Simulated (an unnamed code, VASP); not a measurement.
# TiS2 in two plane-wave programs

Aim: how closely do two programs agree when they are given the same cell, functional and k mesh? Of the first pair: The structure shown is the start of the unnamed-code relaxation below; VASP solves that cell, so the two are compared at the walk's first step.

Calculated with the unnamed code; plane waves, with VASP 6.6.1 beside it; PBEsol with D3(BJ).

### 1. The starting structure

It takes space group P-3m1 (No. 164, trigonal). The conventional cell has a = 3.335 Å, b = 3.335 Å, c = 5.433 Å, α = 90.00°, β = 90.00°, γ = 120.00°. S has 3 Ti at 2.41 Å nearest. Ti has 6 S at 2.41 Å nearest. Farther neighbours and most contacts between anions are not listed.

### 2. The unnamed code: relaxation, PBEsol with D3(BJ)

The unnamed code runs on its PAW soft_1 files.

The two programs are compared at the cell with which this relaxation starts, whose forces are those of its first step.

input.yaml

```yaml
crystal:
  lattice:
    - [3.3350989557, 0.0, 0.0]
    - [-1.6675494778, 2.8882804198, 0.0]
    - [0.0, 0.0, 5.4328354935]
  atoms:
    - { symbol: S, position: [0.3333333333, 0.6666666667, 0.2653215578] }
    - { symbol: S, position: [0.6666666667, 0.3333333333, 0.7346784422] }
    - { symbol: Ti, position: [0.0, 0.0, 0.0] }
kpoints:
  mp_grid: { grid: [15, 15, 8] }
hamiltonian:
  xc: pbesol
  dispersion: d3bj
  pseudopotentials: { kind: paw, paw: { folder: soft_1 }, xc_functional: pbe }
scf:
  occupations: { method: methfessel_paxton, width: 0.2 }
output:
  forces: true
  stress: true
  eigenvalues: true
relax:
  adjacent_minimum: "off"
  f_tol: 0.001
  max_steps: 60
  cell: { stress_tol: 0.01, fix: [volume] }
```

Command:

```sh
$ dft run input.yaml --threads 4 --pin off --max-ram 10240MiB --backend cpu --events-out ev --progress --plain --runs-dir out
```

Numbers of over 12 decimals in the logs are rounded to 6 here.

Log:

```text
Engine: dft, aarch64-unknown-linux-gnu
Pseudopotentials: kind: paw
Pseudopotential: S, paw, valence charge 6, recommended cutoff 420 eV (normal), soft_1/S.paw
Pseudopotential: Ti, paw, valence charge 12, recommended cutoff 420 eV (normal), soft_1/Ti.paw
Functional definition: PBEsol
  exchange = pbesol_x
  correlation = pbesol_c
Crystal: 3 atoms, lattice volume = 52.333 Å³
Basis set: ecut = 420 eV, 1039 PW (Γ), exchange–correlation on 48×48×80 points (8 copies of the dense FFT grid, shifted against one another)
Bands: 16, of which v1, the nominal top of the filled ones, is band 12 counted from 1 (11 counted from 0)
Symmetry: 12 space group operations
Space group: P-3m1 (ITA 164), of the structure as read, at distance tolerance 3.7e-5 Å
k-points: 192 of 1800
Non-local potential: S, projectors of the file, l = 0: 2, l = 1: 2, l = 2: 1
Non-local potential: Ti, projectors of the file, l = 0: 3, l = 1: 2, l = 2: 3, l = 3: 1
PAW form: soft (Blöchl's): semilocal exchange-correlation on the pseudo side does not see the compensation charge
PAW frozen core: S, regenerated for the run's functional, and the local potential with it (the file was generated under x = pbe(κ = 0.804, μ = 0.219515), c = pbe(β = 0.066725))
PAW frozen core: Ti, regenerated for the run's functional, and the local potential with it (the file was generated under x = pbe(κ = 0.804, μ = 0.219515), c = pbe(β = 0.066725))
PAW one-centre angular grid: S, 110 points (default); XC on 64 Gauss nodes
PAW one-centre angular grid: Ti, 590 points (default); XC on 64 Gauss nodes
Initial density: superposition of atomic densities (chi_scale 0.1, normalization cell, long waves kept (reshape's long-wave potential 0.05 eV rms))
Initial wavefunctions: pseudopotential atomic-orbital guess
Functional: x = pbesol(κ = 0.804, μ = 0.123457), c = pbesol(β = 0.046)
SCF iter   1: F=—  HF=-4250.880422 eV  |F-HF|=—  |Δ(HF+E_count)|=         —  Δρ=1.01e-1  dr2=1.67e1  ethr=3.10e-3  ⟨swp⟩=5.3  Hψ=16293  notcnv=0
preconditioner: auto → Kerker (q_TF=auto, 2.396 Å⁻¹)  [metal: Δε(μ)=0.006 eV  Ē_g=6.598 eV  σ=0.200 eV  W_gap=0.03  n_scr=10 (ndim 8)  ℏωp=20.5 eV  f_vac=0.000  D(μ)=1.31/eV (n_scr^D=2)]
SCF iter   2: F=—  HF=-4249.589967 eV  |F-HF|=—  |Δ(HF+E_count)|=    1.29e0  S|Δr|=    0.00e0  Δρ=5.29e-2  dr2=5.51e0  ethr=3.10e-3  ⟨swp⟩=2.7  Hψ=5673  notcnv=0  defer=1
SCF iter   3: F=—  HF=-4248.857202 eV  |F-HF|=—  |Δ(HF+E_count)|=   7.33e-1  S|Δr|=    0.00e0  Δρ=1.02e-2  dr2=1.72e-1  ethr=3.10e-3  ⟨swp⟩=3.1  Hψ=5340  notcnv=0  defer=1
SCF iter   4: F=—  HF=-4248.829876 eV  |F-HF|=—  |Δ(HF+E_count)|=   2.73e-2  S|Δr|=    0.00e0  Δρ=3.73e-3  dr2=9.63e-3  ethr=7.17e-4  ⟨swp⟩=1.5  Hψ=4564  notcnv=0
SCF iter   5: F=—  HF=-4248.829216 eV  |F-HF|=—  |Δ(HF+E_count)|=   6.60e-4  S|Δr|=    0.00e0  Δρ=1.51e-3  dr2=1.68e-3  ethr=4.01e-5  ⟨swp⟩=2.2  Hψ=4413  notcnv=0
SCF iter   6: F=—  HF=-4248.829314 eV  |F-HF|=—  |Δ(HF+E_count)|=   9.73e-5  S|Δr|=    0.00e0  Δρ=4.22e-4  dr2=1.29e-4  ethr=7.02e-6  ⟨swp⟩=2.6  Hψ=4618  notcnv=0
SCF iter   7: F=—  HF=-4248.829319 eV  |F-HF|=—  |Δ(HF+E_count)|=   4.98e-6  S|Δr|=    0.00e0  Δρ=7.27e-5  dr2=3.94e-6  ethr=5.38e-7  ⟨swp⟩=2.6  Hψ=5303  notcnv=0
SCF iter   8: F=—  HF=-4248.829310 eV  |F-HF|=—  |Δ(HF+E_count)|=   8.50e-6  S|Δr|=    0.00e0  Δρ=1.77e-5  dr2=2.07e-7  ethr=1.64e-8  ⟨swp⟩=2.2  Hψ=4333  notcnv=0
SCF iter   9: F=-4248.829310 eV  HF=-4248.829310 eV  |F-HF|=2.29e-8  |Δ(HF+E_count)|=   7.00e-8  S|Δr|=    0.00e0  Δρ=6.65e-6  dr2=3.20e-8  ethr=4.17e-10  ⟨swp⟩=6.8  Hψ=15078  notcnv=0
SCF 1 converged in 9 iterations: F = -4248.829310 eV  dr2 = 3.20e-8
  greatest PAW one-centre occupation: 0.998 electrons in one spin orbital (limit 2), on the Ti atom at site 2 (counted from 0), in its partial waves of l = 0
relax step   1: F+E_penalty+E_count = -4248.82931008 eV  Δ(F+E_penalty+E_count) = +0.000e0 eV  max|allowed force component| = 2.204e-1 eV/Å  Δτ_max = 0.0000 Å  P = -3.162 GPa  Ω = 52.333 Å³  fix = [volume]  reactions: volume -3.162 GPa  (9 SCF iters, dr2 threshold 1.00e-7 eV, accepted)
[...]
relax step   2: F+E_penalty+E_count = -4248.83322194 eV  Δ(F+E_penalty+E_count) = -3.912e-3 eV  max|allowed force component| = 3.103e-2 eV/Å  Δτ_max = 0.0204 Å  P = -1.759 GPa  Ω = 52.333 Å³  fix = [volume]  reactions: volume -1.759 GPa  (5 SCF iters, dr2 threshold 3.00e-7 eV, accepted)
[...]
relax step   3: F+E_penalty+E_count = -4248.83329739 eV  Δ(F+E_penalty+E_count) = -7.545e-5 eV  max|allowed force component| = 1.507e-3 eV/Å  Δτ_max = 0.0019 Å  P = -1.900 GPa  Ω = 52.333 Å³  energy of the carried Pulay correction = -2.049e-18 eV  fix = [volume]  reactions: volume -1.900 GPa  (4 SCF iters, dr2 threshold 6.02e-8 eV, accepted)
[...]
relax step   4: F+E_penalty+E_count = -4248.83329862 eV  Δ(F+E_penalty+E_count) = -1.234e-6 eV  max|allowed force component| = 4.858e-5 eV/Å  Δτ_max = 0.0000 Å  P = -1.900 GPa  Ω = 52.333 Å³  fix = [volume]  reactions: volume -1.900 GPa  (4 SCF iters, dr2 threshold 1.31e-9 eV, accepted)
[...]
relax step   5: F+E_penalty+E_count = -4248.83329817 eV  Δ(F+E_penalty+E_count) = +4.497e-7 eV  max|allowed force component| = 5.402e-5 eV/Å  Δτ_max = 0.0000 Å  P = -1.900 GPa  Ω = 52.333 Å³  fix = [volume]  reactions: volume -1.900 GPa  stress off target by 3.94e-4 GPa on what of the cell is left free  SCF on the basis re-selected at this cell (its energy is not comparable with the rows above)  (5 SCF iters)
basis re-selected at this cell: Δ(F+E_penalty+E_count) = +4.497e-7 eV, ΔP = +0.001 GPa vs the last step (what re-selecting the basis moved, of the pressure what is left beyond the Pulay correction that the steps carried, after the strain that the cell walked since its last selection, with what the two solves' SCF thresholds leave and, on support functions, any second-order correction that the steps lacked; it is no m [...]
SCF converged after 5 iterations
Stability not checked: this state was not tested for a lower state beside it, because cold or Methfessel-Paxton smearing, or corrected tetrahedra, fill the levels in a way that the test cannot read (fill_not_monotonic; see scf.lower_state_search)
Free energy (F): -4248.833298 eV
Harris-Foulkes:  -4248.833298 eV  (|F-HF|=9.09e-13)
Internal energy: -4248.835255 eV  (E = F + TS)
E sigma→0 (E₀):  -4248.833787 eV
Entropy (-TS):   0.001957 eV (0.652 meV/atom)
Fermi energy:    8.981531 eV
--- Per-component energies (eV) ---
  E_band       = -185.781071
  E_kinetic    = 491.934344
  E_local      = -1506.096685  (includes V_loc(G=0)·N_el)
  E_nonlocal   = 130.182069
  E_hartree    = 600.467003
  E_xc         = -292.429430
  E_vxc        = -311.703717  (∫ρ·V_xc dr)
  E_paw        = -2200.731468  (= ΣΔE_a)
  E_vpaw       = -191.031026  (= ΣTr[D̂ρ^β])
  E_aug_tail   = -0.000075  (compensation charges beyond the density's cutoff)
  E_ewald      = -1471.328646
  E_disp       = -1.095651  (pairwise vdW)
  E_core_change = 0.263283  (= ΣΔE_core)
  E_smearing   = 0.001957  (= −TS)
  E_closure    = 0.000000  (closes the sum)
  Σ components = -4248.833298   (vs F -4248.833298, Δ=0.00e0)
--- Forces (eV/Å), atoms counted from 1 ---
  atom   1  S      0.00000000    -0.00000000    -0.00005402
  atom   2  S     -0.00000000     0.00000000     0.00005402
  atom   3  Ti    -0.00000000     0.00000000     0.00000000
  max |Σ_I F_I| component: 9.25e-18 eV/Å
--- Stress (GPa, compression-positive) ---
       -1.899435       0.000000       0.000000
        0.000000      -1.899435       0.000000
        0.000000       0.000000      -1.900026
  P = ⅓ Tr σ = -1.8996 GPa (-18.996 kbar)
--- Band table (eV; the first three rows and the last of 192) ---
  k-point 0: bands = [... 8 lower, 6.2249, 9.2607, 9.2607, 9.2799, 9.5711, 9.5711, 9.8456, 12.5525]
  k-point 1: bands = [... 8 lower, 6.2354, 8.7159, 9.2124, 9.2124, 9.5677, 9.5677, 10.1739, 12.6268]
  k-point 2: bands = [... 8 lower, 6.2617, 7.7876, 9.1029, 9.1029, 9.5566, 9.5566, 10.4724, 12.8057]
  k-point 191: bands = [... 8 lower, 5.0777, 5.5489, 6.7609, 6.7609, 10.3837, 10.5261, 10.5261, 13.0689]
--- Relaxed structure (4 steps of the walk, 4 accepted, 1 SCFs on fresh bases) ---
  F+E_penalty+E_count = -4248.83329817 eV   max|allowed force component| = 5.402e-5 eV/Å   (the final SCF, on the basis selected at the relaxed cell)
  cell:  # Å, volume = 52.3329 Å³
    - [3.327712, -2.8803673866315407e-11, 0]
    - [-1.663856, 2.881883, 0]
    - [0, 0, 5.456981]
  atoms:
    - { symbol: S, position: [0.333333, 0.666667, 0.261932] }
    - { symbol: S, position: [0.666667, 0.333333, 0.738068] }
    - { symbol: Ti, position: [0, 0, 0] }
```

Run time: 12 s. Hardware: 4 threads of Arm Neoverse V1, shared host; peak memory 0.46 GiB.

The column dr2 measures how far the density is from self-consistency, as an energy; F and HF (Harris–Foulkes) agree once it is small.

### 3. VASP: single point, PBEsol with D3(BJ), start cell, pair 1

The same cell, functional, mesh and smearing now go to VASP, with its own data sets.

Lines of VASP's logs that name or quote its potential files are left out.

INCAR

```
SYSTEM = TiS2
PREC = Accurate
ENCUT = 400
EDIFF = 1E-06
NELM = 120
ISMEAR = 1
SIGMA = 0.2
LREAL = .FALSE.
ALGO = Normal
GGA = PS
IVDW = 12
NBANDS = 18
LASPH = .TRUE.
LORBIT = 11
LWAVE = .FALSE.
LCHARG = .FALSE.
ISIF = 2
GGA_COMPAT = .FALSE.
KPAR = 2
```

POSCAR

```
TiS2
1.0
    3.3350990000      0.0000000000      0.0000000000
   -1.6675490000      2.8882800000      0.0000000000
    0.0000000000      0.0000000000      5.4328350000
S Ti
2 1
Direct
    0.3333332334      0.6666666667      0.2653215126
    0.6666664668      0.3333333333      0.7346784874
    0.0000000000      0.0000000000      0.0000000000
```

KPOINTS

```
Automatic mesh
0
Gamma
15 15 8
0 0 0
```

Potentials, in the order of the species: S and Ti_sv (PBE family, release 64).

Command:

```sh
$ mpirun -np 2 vasp_std
```

Log:

```text
[banner, memory and clock lines left out]
running    2 mpi-ranks, on    1 nodes
 distrk:  each k-point on    1 cores,    2 groups
 distr:  one band on    1 cores,    1 groups

 POSCAR found type information on POSCAR S Ti
 POSCAR found :  2 types and       3 ions
|                                                                             |
|               ----> ADVICE to this user running VASP <----                  |
|                                                                             |
|     You enforced a specific xc type in the INCAR file but a different       |
|     [... a line on the potential file left out ...]
|     I HOPE YOU KNOW WHAT YOU ARE DOING!                                     |
|                                                                             |

 LDA part: xc-table for (Slater+PW92), standard interpolation
 POSCAR, INCAR and KPOINTS ok, starting setup
 FFT: planning ... GRIDC
 FFT: planning ... GRID_SOFT
 FFT: planning ... GRID
 WAVECAR not read
 entering main loop
       N       E                     dE             d eps       ncg     rms          rms(c)
DAV:   1     0.183812337131E+03    0.18381E+03   -0.10248E+04  6912   0.114E+03
DAV:   2    -0.701121332692E+01   -0.19082E+03   -0.18549E+03  7462   0.321E+02
DAV:   3    -0.239833725588E+02   -0.16972E+02   -0.16560E+02  9710   0.932E+01
DAV:   4    -0.245473096123E+02   -0.56394E+00   -0.56311E+00  9154   0.161E+01
DAV:   5    -0.245660396763E+02   -0.18730E-01   -0.18725E-01 10264   0.269E+00    0.152E+01
DAV:   6    -0.222020323500E+02    0.23640E+01   -0.29495E+01  8324   0.462E+01    0.103E+01
DAV:   7    -0.213774202362E+02    0.82461E+00   -0.15666E+01  8724   0.294E+01    0.589E+00
DAV:   8    -0.211573466510E+02    0.22007E+00   -0.26305E+00  8150   0.134E+01    0.234E+00
DAV:   9    -0.211152478282E+02    0.42099E-01   -0.31898E-01  8456   0.462E+00    0.660E-01
DAV:  10    -0.211153909757E+02   -0.14315E-03   -0.16165E-02  7964   0.109E+00    0.292E-01
DAV:  11    -0.211162583412E+02   -0.86737E-03   -0.65430E-03  9788   0.597E-01    0.285E-01
DAV:  12    -0.211153152521E+02    0.94309E-03   -0.32373E-03  9160   0.413E-01    0.838E-02
DAV:  13    -0.211152895383E+02    0.25714E-04   -0.24612E-04  8514   0.112E-01    0.342E-02
DAV:  14    -0.211152831718E+02    0.63665E-05   -0.36449E-05  7798   0.357E-02    0.746E-03
DAV:  15    -0.211152829937E+02    0.17809E-06   -0.12358E-06  4906   0.815E-03
   1 F= -.22211167E+02 E0= -.22211771E+02  d E =0.181223E-02
```

OUTCAR, selected parts (step 3):

```text
ion  position               nearest neighbor table
   1  0.333  0.667  0.265-   3 2.41   3 2.41   3 2.41
   2  0.667  0.333  0.735-   3 2.41   3 2.41   3 2.41
   3  0.000  0.000  0.000-   1 2.41   2 2.41   1 2.41   2 2.41   2 2.41   1 2.41

  LATTYP: Found a hexagonal cell.
 ALAT       =     3.3350990000
 C/A-ratio  =     1.6289876253

 Subroutine GETGRP returns: Found 12 space group operations
 (whereof 12 operations were pure point group operations)

The static configuration has the point symmetry D_3d.

 Found    192 irreducible k-points:

   k-points           NKPTS =    192   k-points in BZ     NKDIM =    192   number of bands    NBANDS=     18

   dimension x,y,z NGX =    24 NGY =   24 NGZ =   36
   dimension x,y,z NGXF=    48 NGYF=   48 NGZF=   72

   ENCUT  =  400.0 eV  29.40 Ry    5.42 a.u.   5.44  5.44  8.86*2*pi/ulx,y,z

   NELECT =      24.0000    total number of electrons

 k-points in reciprocal lattice and weights: Automatic mesh
   0.00000000  0.00000000  0.00000000       0.001
   0.06666667  0.00000000  0.00000000       0.003
   0.13333333  0.00000000  0.00000000       0.003
   0.20000000  0.00000000  0.00000000       0.003
   0.26666667  0.00000000  0.00000000       0.003
   0.33333333  0.00000000  0.00000000       0.003
   0.40000000  0.00000000  0.00000000       0.003
   0.46666667  0.00000000  0.00000000       0.003
   0.06666667  0.06666667  0.00000000       0.003
[...]
0.33333333  0.26666667  0.50000000       0.007
   0.33333333  0.33333333  0.50000000       0.001

 average (electrostatic) potential at core
       1 -84.8288       2 -84.8288       3 -74.8221

 E-fermi :   6.4214

 k-point     1 :       0.0000    0.0000    0.0000
  band No.  band energies     occupation
    ...
      5      -7.7244      2.00000
      6      -5.6464      2.00000
      7       0.5216      2.00000
      8       3.7242      2.00000
      9       3.7242      2.00000
     10       6.7085     -0.06082
     11       6.7085     -0.06082
     12       6.7843     -0.02776
     13       7.0211     -0.00019
     14       7.0211     -0.00019
    ...

 k-point     2 :       0.0667    0.0000    0.0000
  band No.  band energies     occupation
    ...
      7       0.5933      2.00000
      8       3.6162      2.00000
      9       3.7436      2.00000
     10       6.1295      2.05884
     11       6.3501      1.56264
     12       6.7334     -0.04984
     13       7.1290     -0.00001
     14       7.3453     -0.00000
     15       7.4371     -0.00000
     16       9.8185     -0.00000
    ...

 k-point     3 :       0.1333    0.0000    0.0000
  band No.  band energies     occupation
    ...
      7       0.8033      2.00000
      8       3.3442      2.00000
      9       3.7947      2.00000
     10       5.1841      2.00000
     11       5.8909      2.00114
     12       6.4995      0.39151
     13       7.0616     -0.00006
     14       7.6923     -0.00000
     15       7.7099     -0.00000
     16       9.8042     -0.00000
    ...

 Edisp (eV)   -1.09588

  Total      -1.05733    -1.05733    -1.06791    -0.00000     0.00000     0.00000
  in kB     -32.37028   -32.37027   -32.69431    -0.00001     0.00000     0.00000
  external pressure =      -32.48 kB  Pullay stress =        0.00 kB

  energy-cutoff  :      400.00
  volume of cell :       52.33
      direct lattice vectors                 reciprocal lattice vectors
     3.335099000  0.000000000  0.000000000     0.299841174  0.173113358  0.000000000
    -1.667549000  2.888280000  0.000000000     0.000000000  0.346226820  0.000000000
     0.000000000  0.000000000  5.432835000     0.000000000  0.000000000  0.184065962

 POSITION                                       TOTAL-FORCE (eV/Angst)
 -----------------------------------------------------------------------------------
     -0.00000      1.92552      1.44145         0.000000      0.000000     -0.202283
      1.66755      0.96276      3.99139        -0.000000     -0.000000      0.202283
      0.00000      0.00000      0.00000         0.000000      0.000000      0.000000
 -----------------------------------------------------------------------------------
    total drift:                                0.000486     -0.000000     -0.000000

  FREE ENERGIE OF THE ION-ELECTRON SYSTEM (eV)
  ---------------------------------------------------
  free  energy   TOTEN  =       -22.2111671635 eV

  energy  without entropy=      -22.2129793956  energy(sigma->0) =      -22.21177124

 total charge
# of ion       s       p       d       tot
------------------------------------------
    1        1.353   2.348   0.000   3.701
    2        1.353   2.348   0.000   3.701
    3        2.192   6.205   1.859  10.256
--------------------------------------------------
tot          4.898  10.901   1.859  17.658

[... 3 further parts left out ...]
```

The run ends at a pressure of -3.25 GPa, with forces up to 0.20 eV/Å.

### 4. Differences

Known differences besides the potentials themselves: the cutoff is 420 eV in the unnamed code and 400 eV in VASP; the unnamed code makes its cores anew for this functional, VASP keeps those of its PBE data sets. Total energies have different zeros and are not compared.

Forces (eV/Å; atoms numbered as in POSCAR):

```csv
atom,"unnamed code x, y, z","VASP x, y, z"
S1,"0.000, 0.000, -0.220","0.000, 0.000, -0.202"
S2,"0.000, 0.000, 0.220","0.000, 0.000, 0.202"
Ti3,"0.000, 0.000, 0.000","0.000, 0.000, 0.000"
```

The forces differ by 8.6 meV/Å r.m.s., which is 9.0 % of the r.m.s. force of 0.095 eV/Å (both taken over all components).

### 5. The unnamed code: relaxation, PBEsol with D3(BJ)

This run makes the geometry at which the two programs are then compared.

The structure compared here is the end of the unnamed-code relaxation.

This is the run of step 2 again, met here at its other cell.

(Continued in part 2 of 2.)

[Lines on the potential files, build, host, timing and source positions are cut from VASP's logs without a mark.]

[Logs are printed without paths, hosts, clocks, repeated set-up lines and the standing remarks that a program may print on its own settings, such as how far it seeks lower states.]

[Hosts, paths, dates, database ids (printed as entryN), source tags and the programs' standing remarks are cut or masked in the printed files.]

[VASP runs that did not converge can be left out without a line of their own.]
